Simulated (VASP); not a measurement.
Write the native input for VASP 6.6.1 that does the following.

```
Task                   : single point
Functional             : PBE
Potentials or basis    : VASP PAW PBE potentials, release 64 (Sn_d_GW, Sr_sv_GW, Ga_d_GW, H_GW)
Cutoff                 : 500 eV
k mesh                 : 3 × 3 × 2
Occupations            : gaussian, width 0.02 eV
Spin                   : no spin polarisation
Further INCAR settings : ALGO = Fast; EDIFF = 1e-06
```

The structure of SrGaSnH lies in POSCAR:

```
SrGaSnH
1.0
    4.4829000000      0.0000000000      0.0000000000
   -2.2414500000      3.8823052826      0.0000000000
    0.0000000000      0.0000000000      5.1912000000
Sn Sr Ga H
1 1 1 1
Direct
    0.3333333333      0.6666666667      0.4521000000
    0.0000000000      0.0000000000      0.0000000000
    0.6666666667      0.3333333333      0.6006000000
    0.6666666667      0.3333333333      0.9366000000
```

One way to write it, as run:

INCAR

```
SYSTEM = SrGaSnH
PREC     = Accurate       ! precision mode
ENCUT    = 500            ! plane-wave cutoff, eV
EDIFF    = 1E-6           ! SCF threshold, eV
ISMEAR   = 0              ! smearing method
SIGMA    = 0.02           ! smearing width, eV
LREAL    = .False.        ! projectors in reciprocal space
LASPH    = .True.         ! aspherical terms in the spheres
NELM     = 100            ! most SCF steps
ALGO     = Fast           ! electronic algorithm
ISIF     = 2              ! what is computed and relaxed
LWAVE    = .False.        ! write WAVECAR
LCHARG   = .True.         ! write CHGCAR
GGA      = PE             ! functional
LELF     = .True.         ! ELF
LVHAR    = .True.
```

KPOINTS

```
regular mesh
0
Gamma
  3 3 2
  0 0 0
```

Potentials or basis: VASP PAW PBE potentials, release 64 (Sn_d_GW, Sr_sv_GW, Ga_d_GW, H_GW).

Command:

```console
$ cat potpaw_PBE.64/Sn_d_GW/POTCAR potpaw_PBE.64/Sr_sv_GW/POTCAR potpaw_PBE.64/Ga_d_GW/POTCAR potpaw_PBE.64/H_GW/POTCAR > POTCAR
$ mpirun -np 1 vasp_std > vasp.out
```

Results of the run:

```json
{
 "Pressure": "-0.4 GPa",
 "Largest force": "0.119 eV/Å",
 "Band gap on the k mesh": "0.39 eV, direct"
}
```

Caveat: the k mesh is coarse (spacing up to 0.61 Å⁻¹), so the values aren't converged; the cutoff is under 1.25 times the usual one of these potentials, so pressure, stress and relaxed cells hold a basis-set (Pulay) error; spin-orbit coupling is left out, which moves the levels of the heavy elements; an odd mesh through Γ misses points on the zone boundary, where band edges often lie.

It took 81 s on 1 thread of Intel(R) Xeon(R) Platinum 8488C (Sapphire Rapids), on a shared host, peak memory 0.24 GiB.
